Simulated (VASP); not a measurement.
# HfGeTe (P4/nmm) in VASP: notebook

HfGeTe is run at these levels: PBEsol; tasks: single point.

Program: VASP 6.6.1. These are calculated values, not measurements. Logs are shortened: lines on timing, memory, paths and dates and some standing lists are left out, and cuts for length are marked.

## (1) The cell of the first run

It takes space group P4/nmm (No. 129, tetragonal). Conventional cell: a = 4.011 Å, b = 4.011 Å, c = 8.210 Å, α = 90.00°, β = 90.00°, γ = 90.00°. Within 3.8 Å of Hf (site symmetry 4mm) lie 4 Ge at 2.87 Å and 5 Te at 3.03 to 3.06 Å. Within 3.7 Å of Ge (site symmetry -4m2) lie 4 Ge at 2.84 Å and 4 Hf at 2.87 Å and 4 Te at 3.70 Å. Within 4.1 Å of Te (site symmetry 4mm) lie 5 Hf at 3.03 to 3.06 Å and 8 Te at 3.47 to 4.01 Å and 4 Ge at 3.70 Å.

## (2) Single point, PBEsol (biaxial strain in the a-b plane: +4.5 %, then relaxed in part)

Contents of INCAR:

```
  PREC = Accurate
  ENCUT = 520
  EDIFF = 1E-7
  ISMEAR = 0
  SIGMA = 0.1
  LREAL = False
  LASPH = True
  NELM = 100
  ALGO = Normal
  ISIF = 2
  LWAVE = False
  LCHARG = True
  GGA = PS
  LELF = True
  LVHAR = True
  NBANDS = 39
```

Contents of KPOINTS:

```
Automatic mesh
0
Gamma
  10 10 4
```

Contents of POSCAR:

```
HfGeTe
1.0
    4.0106982589      0.0000000000      0.0000000000
    0.0000000000      4.0106982589      0.0000000000
    0.0000000000      0.0000000000      8.2095843980
Hf Ge Te
2 2 2
Direct
    0.0000000000      0.5000000000      0.2492619781
    0.5000000000      0.0000000000      0.7507380219
    0.0000000000      0.0000000000      0.0000000000
    0.5000000000      0.5000000000      0.0000000000
    0.0000000000      0.5000000000      0.6218651922
    0.5000000000      0.0000000000      0.3781348078
```

Potentials or basis: VASP PAW PBE potentials, release 64 (Hf_pv, Ge_d, Te).

Run with:

```sh
$ cat potpaw_PBE.64/Hf_pv/POTCAR potpaw_PBE.64/Ge_d/POTCAR potpaw_PBE.64/Te/POTCAR > POTCAR
$ mpirun -np 1 vasp_std > vasp.out
```

OUTCAR:

```text
PREC = Accurate
   ENCUT = 520
   EDIFF = 1E-7
   ISMEAR = 0
   LREAL = False
   LASPH = True
   NELM = 100
   ISIF = 2
   GGA = PS

 ion  position               nearest neighbor table
   1  0.000  0.500  0.249-   3 2.87   4 2.87   3 2.87   4 2.87   6 3.03   6 3.03   6 3.03   6 3.03
                             5 3.06
   2  0.500  0.000  0.751-   3 2.87   4 2.87   4 2.87   3 2.87   5 3.03   5 3.03   5 3.03   5 3.03
                             6 3.06
   3  0.000  0.000  0.000-   4 2.84   4 2.84   4 2.84   4 2.84   2 2.87   2 2.87   1 2.87   1 2.87

   4  0.500  0.500  0.000-   3 2.84   3 2.84   3 2.84   3 2.84   2 2.87   1 2.87   1 2.87   2 2.87

   5  0.000  0.500  0.622-   2 3.03   2 3.03   2 3.03   2 3.03   1 3.06   6 3.47   6 3.47   6 3.47
                             6 3.47
   6  0.500  0.000  0.378-   1 3.03   1 3.03   1 3.03   1 3.03   2 3.06   5 3.47   5 3.47   5 3.47
                             5 3.47

  LATTYP: Found a simple tetragonal cell.
 ALAT       =     4.0106982589
 C/A-ratio  =     2.0469214755

  Lattice vectors:

 A1 = (   4.0106982589,   0.0000000000,   0.0000000000)
 A2 = (   0.0000000000,   4.0106982589,   0.0000000000)
 A3 = (   0.0000000000,   0.0000000000,   8.2095843980)

Analysis of symmetry for initial positions (statically):
=====================================================================
 Subroutine PRICEL returns:
 Original cell was already a primitive cell.

 Routine SETGRP: Setting up the symmetry group for a
 simple tetragonal supercell.

 Subroutine GETGRP returns: Found 16 space group operations
 (whereof  8 operations were pure point group operations)
 out of a pool of 16 trial point group operations.

The static configuration has the point symmetry D_2d.
 The point group associated with its full space group is D_4h.

Analysis of symmetry for dynamics (positions and initial velocities):
=====================================================================
 Subroutine PRICEL returns:
 Original cell was already a primitive cell.

 Routine SETGRP: Setting up the symmetry group for a
 simple tetragonal supercell.

 Subroutine GETGRP returns: Found 16 space group operations
 (whereof  8 operations were pure point group operations)
 out of a pool of 16 trial point group operations.

The dynamic configuration has the point symmetry D_2d.
 The point group associated with its full space group is D_4h.

 Subroutine INISYM returns: Found 16 space group operations
 (whereof  8 operations are pure point group operations),
 and found     1 'primitive' translations
[... 106 lines left out ...]
   NSW    =      0    number of steps for IOM
   IBRION =     -1    ionic relax: 0-MD 1-quasi-New 2-CG
   NFREE  =      0    steps in history (QN), initial steepest desc. (CG)
   ISIF   =      2    stress and relaxation
   ISYM   =      2    0-nonsym 1-usesym 2-fastsym
   POTIM  = 0.5000    time-step for ionic-motion
   TEBEG  =    0.0;   TEEND  =   0.0 temperature during run
   PSTRESS=    0.0 pullay stress
   NELECT =      60.0000    total number of electrons
   NUPDOWN=      -1.0000    fix difference up-down
   EMIN   =  10.00;   EMAX   =-10.00  energy-range for DOS
   EFERMI =   0.00;   METHOD = LEGACY
   ISMEAR =     0;   SIGMA  =   0.10  broadening in eV -4-tet -1-fermi 0-gaus
   EFERMI_NEDOS =   21; number of points for ismear=-14 and -15
   IALGO  =     38    algorithm
   IMIX   =      4    mixing-type and parameters
     AMIX     =   0.40;   BMIX     =  1.00
     AMIX_MAG =   1.60;   BMIX_MAG =  1.00
  volume/ion in A,a.u.               =      22.01       148.53
  Fermi-wavevector in a.u.,A,eV,Ry     =   1.258553  2.378320 21.551027  1.583956
  Thomas-Fermi vector in A             =   2.392157
   LORBIT       =      0    0 simple, 1 ext, 2 COOP (PROOUT), +10 PAW based schemes
   GGA     = PS    functional components
   LHFCALC =     F    Hartree Fock is set to
   AEXX    =    0.0000 exact exchange contribution
   IVDW    =     0    specifies the selected vdW correction
   LEPSILON=     F    determine dielectric tensor
   LRPA    =     F    only Hartree local field effects (RPA)
 non-spin polarized calculation
 Gauss-broadening in eV      SIGMA  =   0.10
  energy-cutoff  :      520.00
  volume of cell :      132.06
 maximum number of plane-waves:      3606
 NGX is ok and might be reduce to    30
   NGX = 15   NGY = 15   NGZ = 31

 number of electron      59.9999982 magnetization

 Free energy of the ion-electron system (eV)
  ---------------------------------------------------
  ext. energy  EPLUGINS =         0.00000000
  ---------------------------------------------------
  free energy    TOTEN  =       -42.11210000 eV

  energy without entropy =      -42.10492459  energy(sigma->0) =      -42.10851230

 E-fermi :   7.2527     XC(G=0): -11.1153

 val. band max:        7.1928471926   @ k =   0.2000   0.2000   0.0000
 cond. band min:       7.2602614649   @ k =   0.2000   0.2000   0.2500
 fundamental gap:      0.0674142723
 Fermi energy:         7.2526767740

 k-point     1 :       0.0000    0.0000    0.0000
  band No.  band energies     occupation
      1     -24.1731      2.00000
      2     -24.1731      2.00000
      3     -24.1722      2.00000
      4     -24.1722      2.00000
      5     -24.0671      2.00000
      6     -24.0548      2.00000
[... 997 lines left out ...]
     38      10.4942      0.00000
     39      11.1694      0.00000

 [... further k-points ...]

------------------------ aborting loop because EDIFF is reached ----------------------------------------

  FORCE on cell =-STRESS in cart. coord.  units (eV):
  Direction    XX          YY          ZZ          XY          YZ          ZX
  --------------------------------------------------------------------------------------
  -------------------------------------------------------------------------------------
  Total       -6.5326107     -6.5326107     -0.2097332      0.0000000      0.0000000      0.0000000
  in kB      -79.2567408    -79.2567408     -2.5445829      0.0000000      0.0000000      0.0000000
  external PRESSURE =     -53.6860215 kB  Pullay stress =       0.0000000 kB

 VOLUME and BASIS-vectors are now :
 -----------------------------------------------------------------------------
  energy-cutoff  :      520.00
  volume of cell :      132.06
      direct lattice vectors                 reciprocal lattice vectors
     4.010698259  0.000000000  0.000000000     0.249333142  0.000000000  0.000000000
     0.000000000  4.010698259  0.000000000     0.000000000  0.249333142  0.000000000
     0.000000000  0.000000000  8.209584398     0.000000000  0.000000000  0.121808846

 POSITION                                       TOTAL-FORCE (eV/Angst)
 -----------------------------------------------------------------------------------
      0.00000      2.00535      2.04634         0.000000      0.000000     -0.013774
      2.00535      0.00000      6.16325        -0.000000     -0.000000      0.013774
      0.00000      0.00000      0.00000        -0.000000     -0.000000     -0.000000
      2.00535      2.00535      0.00000         0.000000      0.000000     -0.000000
      0.00000      2.00535      5.10525        -0.000000      0.000000      0.000762
      2.00535      0.00000      3.10433        -0.000000      0.000000     -0.000762
 -----------------------------------------------------------------------------------
    total drift:                                0.000000      0.000000      0.000000

  FREE ENERGIE OF THE ION-ELECTRON SYSTEM (eV)
  ---------------------------------------------------
  free  energy   TOTEN  =       -42.1121000037 eV

  energy  without entropy=      -42.1049245887  energy(sigma->0) =      -42.10851230
```

OSZICAR:

```text
N       E                     dE             d eps       ncg     rms          rms(c)
DAV:   1     0.538798608798E+03    0.53880E+03   -0.28460E+04  6041   0.281E+03
DAV:   2     0.465376214618E+02   -0.49226E+03   -0.47313E+03  4970   0.797E+02
DAV:   3    -0.390253913824E+02   -0.85563E+02   -0.83070E+02  5732   0.170E+02
DAV:   4    -0.439876470346E+02   -0.49623E+01   -0.49075E+01  6293   0.445E+01
DAV:   5    -0.441353184356E+02   -0.14767E+00   -0.14750E+00  6439   0.860E+00    0.530E+01
DAV:   6    -0.422216405018E+02    0.19137E+01   -0.51461E+00  6987   0.854E+00    0.339E+01
DAV:   7    -0.421712287773E+02    0.50412E-01   -0.15972E+00  6328   0.687E+00    0.526E+00
DAV:   8    -0.421152997185E+02    0.55929E-01   -0.38501E-01  6121   0.247E+00    0.129E+00
DAV:   9    -0.421129347088E+02    0.23650E-02   -0.43090E-02  6391   0.148E+00    0.426E-01
DAV:  10    -0.421121027782E+02    0.83193E-03   -0.38897E-03  6532   0.306E-01    0.168E-01
DAV:  11    -0.421121144192E+02   -0.11641E-04   -0.60494E-04  6502   0.134E-01    0.128E-01
DAV:  12    -0.421121002045E+02    0.14215E-04   -0.68122E-05  6100   0.450E-02    0.405E-02
DAV:  13    -0.421121003646E+02   -0.16009E-06   -0.64737E-06  6194   0.120E-02    0.125E-02
DAV:  14    -0.421120999387E+02    0.42584E-06   -0.20096E-06  5491   0.697E-03    0.423E-03
DAV:  15    -0.421121000037E+02   -0.64974E-07   -0.18266E-07  4667   0.229E-03
   1 F= -.42112100E+02 E0= -.42108512E+02  d E =-.717542E-02
```

Wall time 3.2 min (1 thread of Intel Xeon 6975P-C (Granite Rapids), shared host); peak memory 0.41 GiB.

Results:

* Free energy: -42.1121 eV
* Pressure: -5.4 GPa
* Largest force: 0.014 eV/Å
* Band gap on the k mesh: zero (bands 30 and 31 overlap by 0.29 eV)

Forces on the atoms (eV/Å):
```
Hf   0.000  0.000 -0.014
Hf   0.000  0.000  0.014
Ge   0.000  0.000  0.000
Ge   0.000  0.000  0.000
Te   0.000  0.000  0.001
Te   0.000  0.000 -0.001
```

Stress tensor (GPa, compression positive):
```
-7.93  0.00  0.00
 0.00 -7.93  0.00
 0.00  0.00 -0.25
```

Caveat: the cell differs from its parent crystal (biaxial strain in the a-b plane: +4.5 %, then relaxed in part); the stress differs along the axes, from -8 to -0 GPa; the PAW data sets were made with another functional, which shifts forces and pressure a little; spin-orbit coupling is left out, which moves the levels of the heavy elements.

## (3) Single point, PBEsol (strain along c alone, the other axes held: +4.5 %, then relaxed in part)

Contents of INCAR:

```
SYSTEM = HfGeTe
ALGO = Normal
EDIFF = 1E-7
ENCUT = 520
GGA = PS
ISIF = 2
ISMEAR = 0
LASPH = .TRUE.
LCHARG = .TRUE.
LELF = .TRUE.
LREAL = .FALSE.
LVHAR = .TRUE.
LWAVE = .FALSE.
NBANDS = 39
NELM = 60
PREC = Accurate
SIGMA = 0.1
```

Contents of KPOINTS:

```
k-points
0
G
  10 10 4
  0 0 0
```

Contents of POSCAR:

```
HfGeTe
1.0
    3.8379887521      0.0000000000      0.0000000000
    0.0000000000      3.8379887521      0.0000000000
    0.0000000000      0.0000000000      8.8239404871
Hf Ge Te
2 2 2
Direct
    0.0000000000      0.5000000000      0.2395412579
    0.5000000000      0.0000000000      0.7604587421
    0.0000000000      0.0000000000      0.0000000000
    0.5000000000      0.5000000000      0.0000000000
    0.0000000000      0.5000000000      0.6284047549
    0.5000000000      0.0000000000      0.3715952451
```

Potentials or basis: VASP PAW PBE potentials, release 64 (Hf_pv, Ge_d, Te).

Run with:

```sh
$ cat potpaw_PBE.64/Hf_pv/POTCAR potpaw_PBE.64/Ge_d/POTCAR potpaw_PBE.64/Te/POTCAR > POTCAR
$ mpirun -np 1 vasp_std > vasp.out
```

It took 4 min on 1 thread of Intel Xeon Platinum 8488C (Sapphire Rapids), shared host; peak memory 0.44 GiB.

It converged, with:

| Property | Result |
| --- | --- |
| Free energy | -42.3164 eV |
| Pressure | -3.4 GPa |
| Largest force | 0.014 eV/Å |
| Band gap on the k mesh | zero (bands 30 and 31 overlap by 0.43 eV) |

Forces in eV/Å, atoms in the order of the input:
```
Hf   0.000  0.000 -0.014
Hf   0.000  0.000  0.014
Ge   0.000  0.000  0.000
Ge   0.000  0.000  0.000
Te   0.000  0.000  0.008
Te   0.000  0.000 -0.008
```

Stress tensor (GPa, compression positive):
```
-3.54  0.00  0.00
 0.00 -3.54  0.00
 0.00  0.00 -3.25
```

Levels at points of the mesh, in eV from the Fermi level:
```
           k point  band 27  band 28  band 29  band 30  band 31  band 32  band 33  band 34
(0.00, 0.00, 0.00)    -2.03    -1.17    -1.17    -0.31     0.04     0.04     1.50     1.59
(0.50, 0.00, 0.00)    -1.90    -1.90    -0.51    -0.51     0.32     0.32     2.19     2.19
(0.50, 0.50, 0.00)    -3.55    -3.55    -2.03    -2.03     2.15     2.15     2.79     2.79
(0.00, 0.00, 0.50)    -2.16    -2.13    -1.03    -1.03     0.32     0.33     1.53     1.56
(0.50, 0.00, 0.50)    -1.11    -1.11    -0.30    -0.30     0.65     0.65     2.05     2.05
(0.50, 0.50, 0.50)    -2.85    -2.85    -2.05    -2.05     0.74     0.74     2.55     2.55
```

Caveat: the cell differs from its parent crystal (strain along c alone, the other axes held: +4.5 %, then relaxed in part); the cell stands under tension; the PAW data sets were made with another functional, which shifts forces and pressure a little; spin-orbit coupling is left out, which moves the levels of the heavy elements.

## (4) Single point, PBEsol (strain along c alone, the other axes held: -4.5 %, then relaxed in part)

Contents of INCAR:

```
SYSTEM = HfGeTe
PREC = Accurate ; ENCUT = 520
EDIFF = 1E-7 ; ISMEAR = 0
SIGMA = 0.1 ; LREAL = .FALSE.
LASPH = .TRUE. ; NELM = 60
ALGO = Normal ; ISIF = 2
LWAVE = .FALSE. ; LCHARG = .FALSE.
GGA = PS ; NBANDS = 39
```

Contents of KPOINTS:

```
Automatic mesh
0
G
  10 10 4
  0 0 0
```

Contents of POSCAR:

```
HfGeTe
1.0
    3.8379887521      0.0000000000      0.0000000000
    0.0000000000      3.8379887521      0.0000000000
    0.0000000000      0.0000000000      8.0639838901
Hf Ge Te
2 2 2
Direct
    0.0000000000      0.5000000000      0.2500603192
    0.5000000000      0.0000000000      0.7499396808
    0.0000000000      0.0000000000      0.0000000000
    0.5000000000      0.5000000000      0.0000000000
    0.0000000000      0.5000000000      0.6202634662
    0.5000000000      0.0000000000      0.3797365338
```

Run with:

```sh
$ cat potpaw_PBE.64/Hf_pv/POTCAR potpaw_PBE.64/Ge_d/POTCAR potpaw_PBE.64/Te/POTCAR > POTCAR
$ mpirun -np 1 vasp_std > vasp.out
```

It took 8.6 min on 1 thread of Intel Xeon 8259CL, shared host; peak memory 0.41 GiB.

Results (log left out):

```
Free energy            : -42.2499 eV
Pressure               : 5.4 GPa
Largest force          : 0.016 eV/Å
Band gap on the k mesh : zero (bands 30 and 31 overlap by 0.39 eV)
```

Forces on the atoms (eV/Å):
```
Hf   0.000  0.000 -0.016
Hf   0.000  0.000  0.016
Ge   0.000  0.000  0.000
Ge   0.000  0.000  0.000
Te   0.000  0.000  0.005
Te   0.000  0.000 -0.005
```

Stress tensor (GPa, compression positive):
```
3.22 0.00 0.00
0.00 3.22 0.00
0.00 0.00 9.67
```

Levels at points of the mesh, in eV from the Fermi level:
```csv
k point,band 28,band 29,band 30,band 31,band 32,band 33
"(0.00, 0.00, 0.00)",-0.95,-0.95,-0.45,-0.11,0.51,1.24
"(0.50, 0.00, 0.00)",-1.62,-0.91,-0.91,0.53,0.53,1.76
"(0.50, 0.50, 0.00)",-3.51,-2.12,-2.12,2.16,2.16,2.86
"(0.00, 0.00, 0.50)",-2.13,-0.86,-0.86,0.54,0.71,1.32
"(0.50, 0.00, 0.50)",-1.32,-0.46,-0.46,1.01,1.01,1.66
"(0.50, 0.50, 0.50)",-3.00,-2.29,-2.29,1.34,1.34,2.43
```

Caveat: the cell differs from its parent crystal (strain along c alone, the other axes held: -4.5 %, then relaxed in part); the stress differs along the axes, from 3 to 10 GPa; the PAW data sets were made with another functional, which shifts forces and pressure a little; spin-orbit coupling is left out, which moves the levels of the heavy elements.

## (5) Overview

```csv
cell,gap on the mesh (eV),pressure (GPa),largest force (eV/Å)
"a = 4.011, b = 4.011, c = 8.210 Å, 6 atoms, atomic positions A",none,-5.4,0.01
"a = 3.838, b = 3.838, c = 8.824 Å, 6 atoms, atomic positions B",none,-3.4,0.01
"a = 3.838, b = 3.838, c = 8.064 Å, 6 atoms, atomic positions C",none,5.4,0.02
```

Alike in all rows: task single point; level PBEsol; potentials or basis VASP PAW PBE potentials, release 64 (Hf_pv, Ge_d, Te); no spin polarisation; k mesh 10 × 10 × 4; cutoff (eV) 520; smearing gaussian 0.1 eV.

Caveats: the PAW data sets were made with another functional, which shifts forces and pressure a little; spin-orbit coupling is left out, which moves the levels of the heavy elements; the stress differs along the axes, from -8 to -0 GPa (at least some runs); the cell stands under tension (at least some runs); the stress differs along the axes, from 3 to 10 GPa (at least some runs).

Total energies depend on the potentials used, so only differences within one code and one set of settings carry meaning.

The gap in the log of VASP goes by the Fermi energy; the results here count the filled bands.